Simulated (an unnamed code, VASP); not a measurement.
# YAu: VASP beside the unnamed code, part 2 of 2

Wanted: the spread between two codes on one cell, functional and k mesh. The cell is taken from a series of runs on this material, whose earlier steps may have relaxed, scaled, displaced or heated it; both programs get it as it stands.

VASP 6.6.1 and the unnamed code.

So far: Set-up; VASP: zone-centre phonons, PBEsol.

## Step 3: unnamed code: zone-centre phonons, PBEsol

Level of this step: the unnamed code beside VASP: Kohn-Sham DFT, plane waves, PBEsol (unnamed code).

The unnamed code runs on its default PAW (the set named soft_2) files.

The same cell, functional, mesh and smearing now go to the unnamed code, which takes its cutoff from its data sets.

Input file input.yaml:

```yaml
crystal:
  lattice:
    - [3.5476576154, 0.0, 0.0]
    - [0.0, 3.5476576154, 0.0]
    - [0.0, 0.0, 3.5476576154]
  atoms:
    - { symbol: "Y", position: [0.5, 0.5, 0.5] }
    - { symbol: Au, position: [0.0, 0.0, 0.0] }
kpoints:
  mp_grid: { grid: [16, 16, 16] }
hamiltonian:
  xc: pbesol
scf:
  occupations: { method: fermi_dirac, width: 0.1 }
output:
  eigenvalues: true
phonons:
  method: dfpt
  qpoints:
    - [0, 0, 0]
    - [0.0, 0.0625, 0.0]
    - [0.0, 0.1875, 0.0]
    - [0.0, 0.3125, 0.0]
    - [0.0, 0.4375, 0.0]
```

Launch:

```console
$ dft run input.yaml --threads 4 --pin off --max-ram 8192MiB --backend cpu --events-out ev --progress --plain --runs-dir out
```

Numbers of over 12 decimals in the logs are rounded to 6 here.

Output:

```text
Engine: dft, aarch64-unknown-linux-gnu
Pseudopotentials: kind: paw
Pseudopotential: Y, paw, valence charge 11, recommended cutoff 420 eV (normal), Y.paw
Pseudopotential: Au, paw, valence charge 19, recommended cutoff 420 eV (normal), Au.paw
Functional definition: PBEsol
  exchange = pbesol_x
  correlation = pbesol_c
Crystal: 2 atoms, lattice volume = 44.650 Å³
Basis set: ecut = 420 eV, 895 PW (Γ), exchange–correlation on 48×48×48 points (8 copies of the dense FFT grid, shifted against one another)
Bands: 19, of which v1, the nominal top of the filled ones, is band 15 counted from 1 (14 counted from 0)
Symmetry: 48 space group operations
k-points: 165 of 4096
Non-local potential: Y, projectors of the file, l = 0: 3, l = 1: 2, l = 2: 2, l = 3: 1
Non-local potential: Au, projectors of the file, l = 0: 3, l = 1: 2, l = 2: 2, l = 3: 1
PAW form: soft (Blöchl's): semilocal exchange-correlation on the pseudo side does not see the compensation charge
PAW frozen core: Y, regenerated for the run's functional, and the local potential with it (the file was generated under x = pbe(κ = 0.804, μ = 0.219515), c = pbe(β = 0.066725))
PAW frozen core: Au, regenerated for the run's functional, and the local potential with it (the file was generated under x = pbe(κ = 0.804, μ = 0.219515), c = pbe(β = 0.066725))
PAW one-centre angular grid: Y, 590 points (default); XC on 64 Gauss nodes
PAW one-centre angular grid: Au, 590 points (default); XC on 64 Gauss nodes
Initial density: superposition of atomic densities (neutral atoms: chi_scale 0, normalization atom), corrected by the library's trained network
Initial wavefunctions: pseudopotential atomic-orbital guess
Functional: x = pbesol(κ = 0.804, μ = 0.123457), c = pbesol(β = 0.046)
SCF iter   1: F=—  HF=-16803.931837 eV  |F-HF|=—  |Δ(HF+E_count)|=         —  Δρ=4.46e-3  dr2=9.86e-3  ethr=1.77e-3  ⟨swp⟩=4.5  Hψ=12494  notcnv=0
preconditioner: auto → Kerker (q_TF=auto, 2.553 Å⁻¹)  [metal: Δε(μ)=0.004 eV  Ē_g=12.066 eV  σ=0.100 eV  W_gap=0.01  n_scr=18 (ndim 8)  ℏωp=24.9 eV  f_vac=0.000  D(μ)=1.17/eV (n_scr^D=6)]
SCF iter   2: F=—  HF=-16803.930974 eV  |F-HF|=—  |Δ(HF+E_count)|=   8.63e-4  Δρ=1.81e-3  dr2=1.37e-3  ethr=3.29e-5  ⟨swp⟩=2.0  Hψ=5367  notcnv=0
SCF iter   3: F=—  HF=-16803.930548 eV  |F-HF|=—  |Δ(HF+E_count)|=   4.26e-4  Δρ=6.96e-4  dr2=2.22e-4  ethr=4.58e-6  ⟨swp⟩=2.4  Hψ=4598  notcnv=0
SCF iter   4: F=—  HF=-16803.930477 eV  |F-HF|=—  |Δ(HF+E_count)|=   7.11e-5  Δρ=1.20e-4  dr2=3.83e-6  ethr=7.41e-7  ⟨swp⟩=2.0  Hψ=4778  notcnv=0
SCF iter   5: F=—  HF=-16803.930470 eV  |F-HF|=—  |Δ(HF+E_count)|=   6.84e-6  Δρ=2.35e-5  dr2=2.72e-7  ethr=1.28e-8  ⟨swp⟩=2.5  Hψ=5049  notcnv=0
SCF iter   6: F=—  HF=-16803.930471 eV  |F-HF|=—  |Δ(HF+E_count)|=   8.35e-7  Δρ=4.39e-6  dr2=6.57e-9  ethr=9.07e-10  ⟨swp⟩=2.0  Hψ=4242  notcnv=0
SCF iter   7: F=—  HF=-16803.930471 eV  |F-HF|=—  |Δ(HF+E_count)|=  6.29e-10  Δρ=5.94e-7  dr2=1.69e-10  ethr=2.19e-11  ⟨swp⟩=2.6  Hψ=5452  notcnv=0
SCF iter   8: F=-16803.930471 eV  HF=-16803.930471 eV  |F-HF|=7.28e-12  |Δ(HF+E_count)|=  1.46e-11  Δρ=1.31e-7  dr2=7.98e-12  ethr=1.00e-12  ⟨swp⟩=5.9  Hψ=13298  notcnv=0
SCF 1 converged in 8 iterations: F = -16803.930471 eV  dr2 = 7.98e-12
  greatest PAW one-centre occupation: 1.001 electrons in one spin orbital (limit 2), on the Au atom at site 1 (counted from 0), in its partial waves of l = 0
NSCF: frozen V_eff on 165 k-points
NSCF: frozen V_eff on 405 k-points
DFPT response loops at q = (0, 0, 0) (fractional): preconditioner auto → Kerker (q_TF=auto, 2.553 Å⁻¹) (partly filled bands, converged f_vac=0.000); β = 1.00, the filter's whole step (`scf.mixing.beta` (0.50) is not read by the response loops under this deck's `scf.mixing.preconditioner`; to damp them name `kerker` or `kerker_dos`, under which they read `scf.mixing.beta`, and type it under 1.00, their step now; both keys bind the ground state too); Broyden in place of MSR1
NSCF: frozen V_eff on 2592 k-points
DFPT response loops at q = (0, 0.0625, 0) (fractional): mixed as the last ones told, above
NSCF: frozen V_eff on 2592 k-points
DFPT response loops at q = (0, 0.1875, 0) (fractional): mixed as the last ones told, above
NSCF: frozen V_eff on 2592 k-points
DFPT response loops at q = (0, 0.3125, 0) (fractional): mixed as the last ones told, above
NSCF: frozen V_eff on 2592 k-points
DFPT response loops at q = (0, 0.4375, 0) (fractional): mixed as the last ones told, above
SCF converged after 8 iterations
Free energy (F): -16803.930471 eV
Harris-Foulkes:  -16803.930471 eV  (|F-HF|=7.28e-12)
Internal energy: -16803.890071 eV  (E = F + TS)
E sigma→0 (E₀):  -16803.910271 eV
Entropy (-TS):   -0.040400 eV (-20.200 meV/atom)
Fermi energy:    15.193512 eV
--- Per-component energies (eV) ---
  E_band       = -384.366548
  E_kinetic    = 910.709261
  E_local      = -2765.374977  (includes V_loc(G=0)·N_el)
  E_nonlocal   = 125.572909
  E_hartree    = 1118.474470
  E_xc         = -400.213322
  E_vxc        = -475.287421  (∫ρ·V_xc dr)
  E_paw        = -12337.783793  (= ΣΔE_a)
  E_vpaw       = -416.936613  (= ΣTr[D̂ρ^β])
  E_aug_tail   = 0.001352  (compensation charges beyond the density's cutoff)
  E_ewald      = -3455.734222
  E_core_change = 0.458252  (= ΣΔE_core)
  E_smearing   = -0.040400  (= −TS)
  E_closure    = 0.000000  (closes the sum)
  Σ components = -16803.930471   (vs F -16803.930471, Δ=0.00e0)
--- Band table (eV; the first three rows and the last of 165) ---
  k-point 0: bands = [... 11 lower, 10.7282, 10.7282, 10.7282, 16.1132, 16.1132, 19.7554, 19.7554, 19.7554]
  k-point 1: bands = [... 11 lower, 10.7213, 10.7213, 10.7343, 16.0785, 16.1170, 19.3525, 19.3525, 19.7338]
  k-point 2: bands = [... 11 lower, 10.7020, 10.7020, 10.7518, 15.9791, 16.0903, 18.7083, 18.7083, 19.6726]
  k-point 164: bands = [... 11 lower, 11.4764, 11.4764, 13.3816, 13.3816, 13.3816, 15.1899, 20.7507, 20.7507]
--- Phonons (Γ-DFPT): 2 representative perturbations + reference (Σ response iterations 6) ---
  ASR residual: 2.177e-4 → 0.000e0 eV/Å²; symmetrization residual: 2.666e-6 eV/Å²
  ASR residual per site (eV/Å²): 2.18e-4 3.11e-5
  Γ frequencies (cm⁻¹): 0.00 0.00 0.00 105.78 105.78 105.78
  non-analytic LO–TO correction: not included (Born effective charges unavailable; polar crystals: no LO–TO splitting at Γ)
--- Phonons (arbitrary-q DFPT): 5 explicit q-points ---
  q = [0, 0, 0] (of the zone-centre solve; hermiticity 2.12e-6, symmetrization 1.63e-11): -0.00 0.00 0.00 105.78 105.78 105.78
  q = [0, 0.0625, 0] (4 solved perturbations in 4032 linear systems a pass and spin channel, the states on 1296 of 4096 k-point pairs; hermiticity 3.14e-6, symmetrization 3.55e-11): 11.05 11.05 20.64 105.57 105.57 107.76
  q = [0, 0.1875, 0] (4 solved perturbations in 4032 linear systems a pass and spin channel, the states on 1296 of 4096 k-point pairs; hermiticity 4.46e-6, symmetrization 2.07e-10): 31.74 31.74 52.39 103.73 103.73 126.73
  q = [0, 0.3125, 0] (4 solved perturbations in 4032 linear systems a pass and spin channel, the states on 1296 of 4096 k-point pairs; hermiticity 4.41e-6, symmetrization 1.36e-10): 47.15 47.15 65.54 100.67 100.67 157.67
  q = [0, 0.4375, 0] (4 solved perturbations in 4032 linear systems a pass and spin channel, the states on 1296 of 4096 k-point pairs; hermiticity 1.30e-6, symmetrization 5.46e-11): 55.95 55.95 65.94 97.49 97.49 177.09
  sum rule: each row above includes the acoustic sum rule's correction from the zone centre's row sums; it moved no ω² by more than (0.82 cm⁻¹)²
```

Run time: 3.7 min. Hardware: 4 threads of Arm Neoverse V2, shared host; peak memory 2.6 GiB.

The column dr2 measures how far the density is from self-consistency, as an energy; F and HF (Harris–Foulkes) agree once it is small.

## Step 4: Differences

Known differences besides the potentials themselves: the data sets hold 30 valence electrons in the unnamed code (on its default PAW (the set named soft_2) files) and 22 in VASP; the cutoff is 420 eV in the unnamed code and 500 eV in VASP; the unnamed code makes its cores anew for this functional, VASP keeps those of its PBE data sets. Total energies have different zeros and are not compared.

Both answers:

```
                  quantity  unnamed  VASP  difference
optical mode 1 to 3 (cm⁻¹)   105.8  105.3     +0.43 %
```

Modes are paired by rising frequency, not by their patterns, so a pair may set unlike modes beside each other; they are those without the splitting of longitudinal modes.

## Step 5: Results

```json
{
 "r.m.s. difference of the optical zone-centre modes, each program's sorted by frequency (zone-centre phonons, PBEsol)": "0.46 cm⁻¹"
}
```

The r.m.s. difference of the optical zone-centre modes, each program's sorted by frequency is 0.46 cm⁻¹ (zone-centre phonons, PBEsol). The data sets hold unlike numbers of valence electrons (30 in the unnamed code and 22 in VASP), so part of the differences may come from the potentials. Such differences can come from data sets, numerical settings and the points named under the comparisons, not from the functional's error against experiment.

[Lines on the potential files, build, host, timing and source positions are cut from VASP's logs without a mark.]

[Logs are printed without paths, hosts, clocks, repeated set-up lines and the standing remarks that a program may print on its own settings, such as how far it seeks lower states.]

[Hosts, paths, dates, database ids (printed as entryN), source tags and the programs' standing remarks are cut or masked in the printed files.]

[VASP runs that did not converge can be left out without a line of their own.]
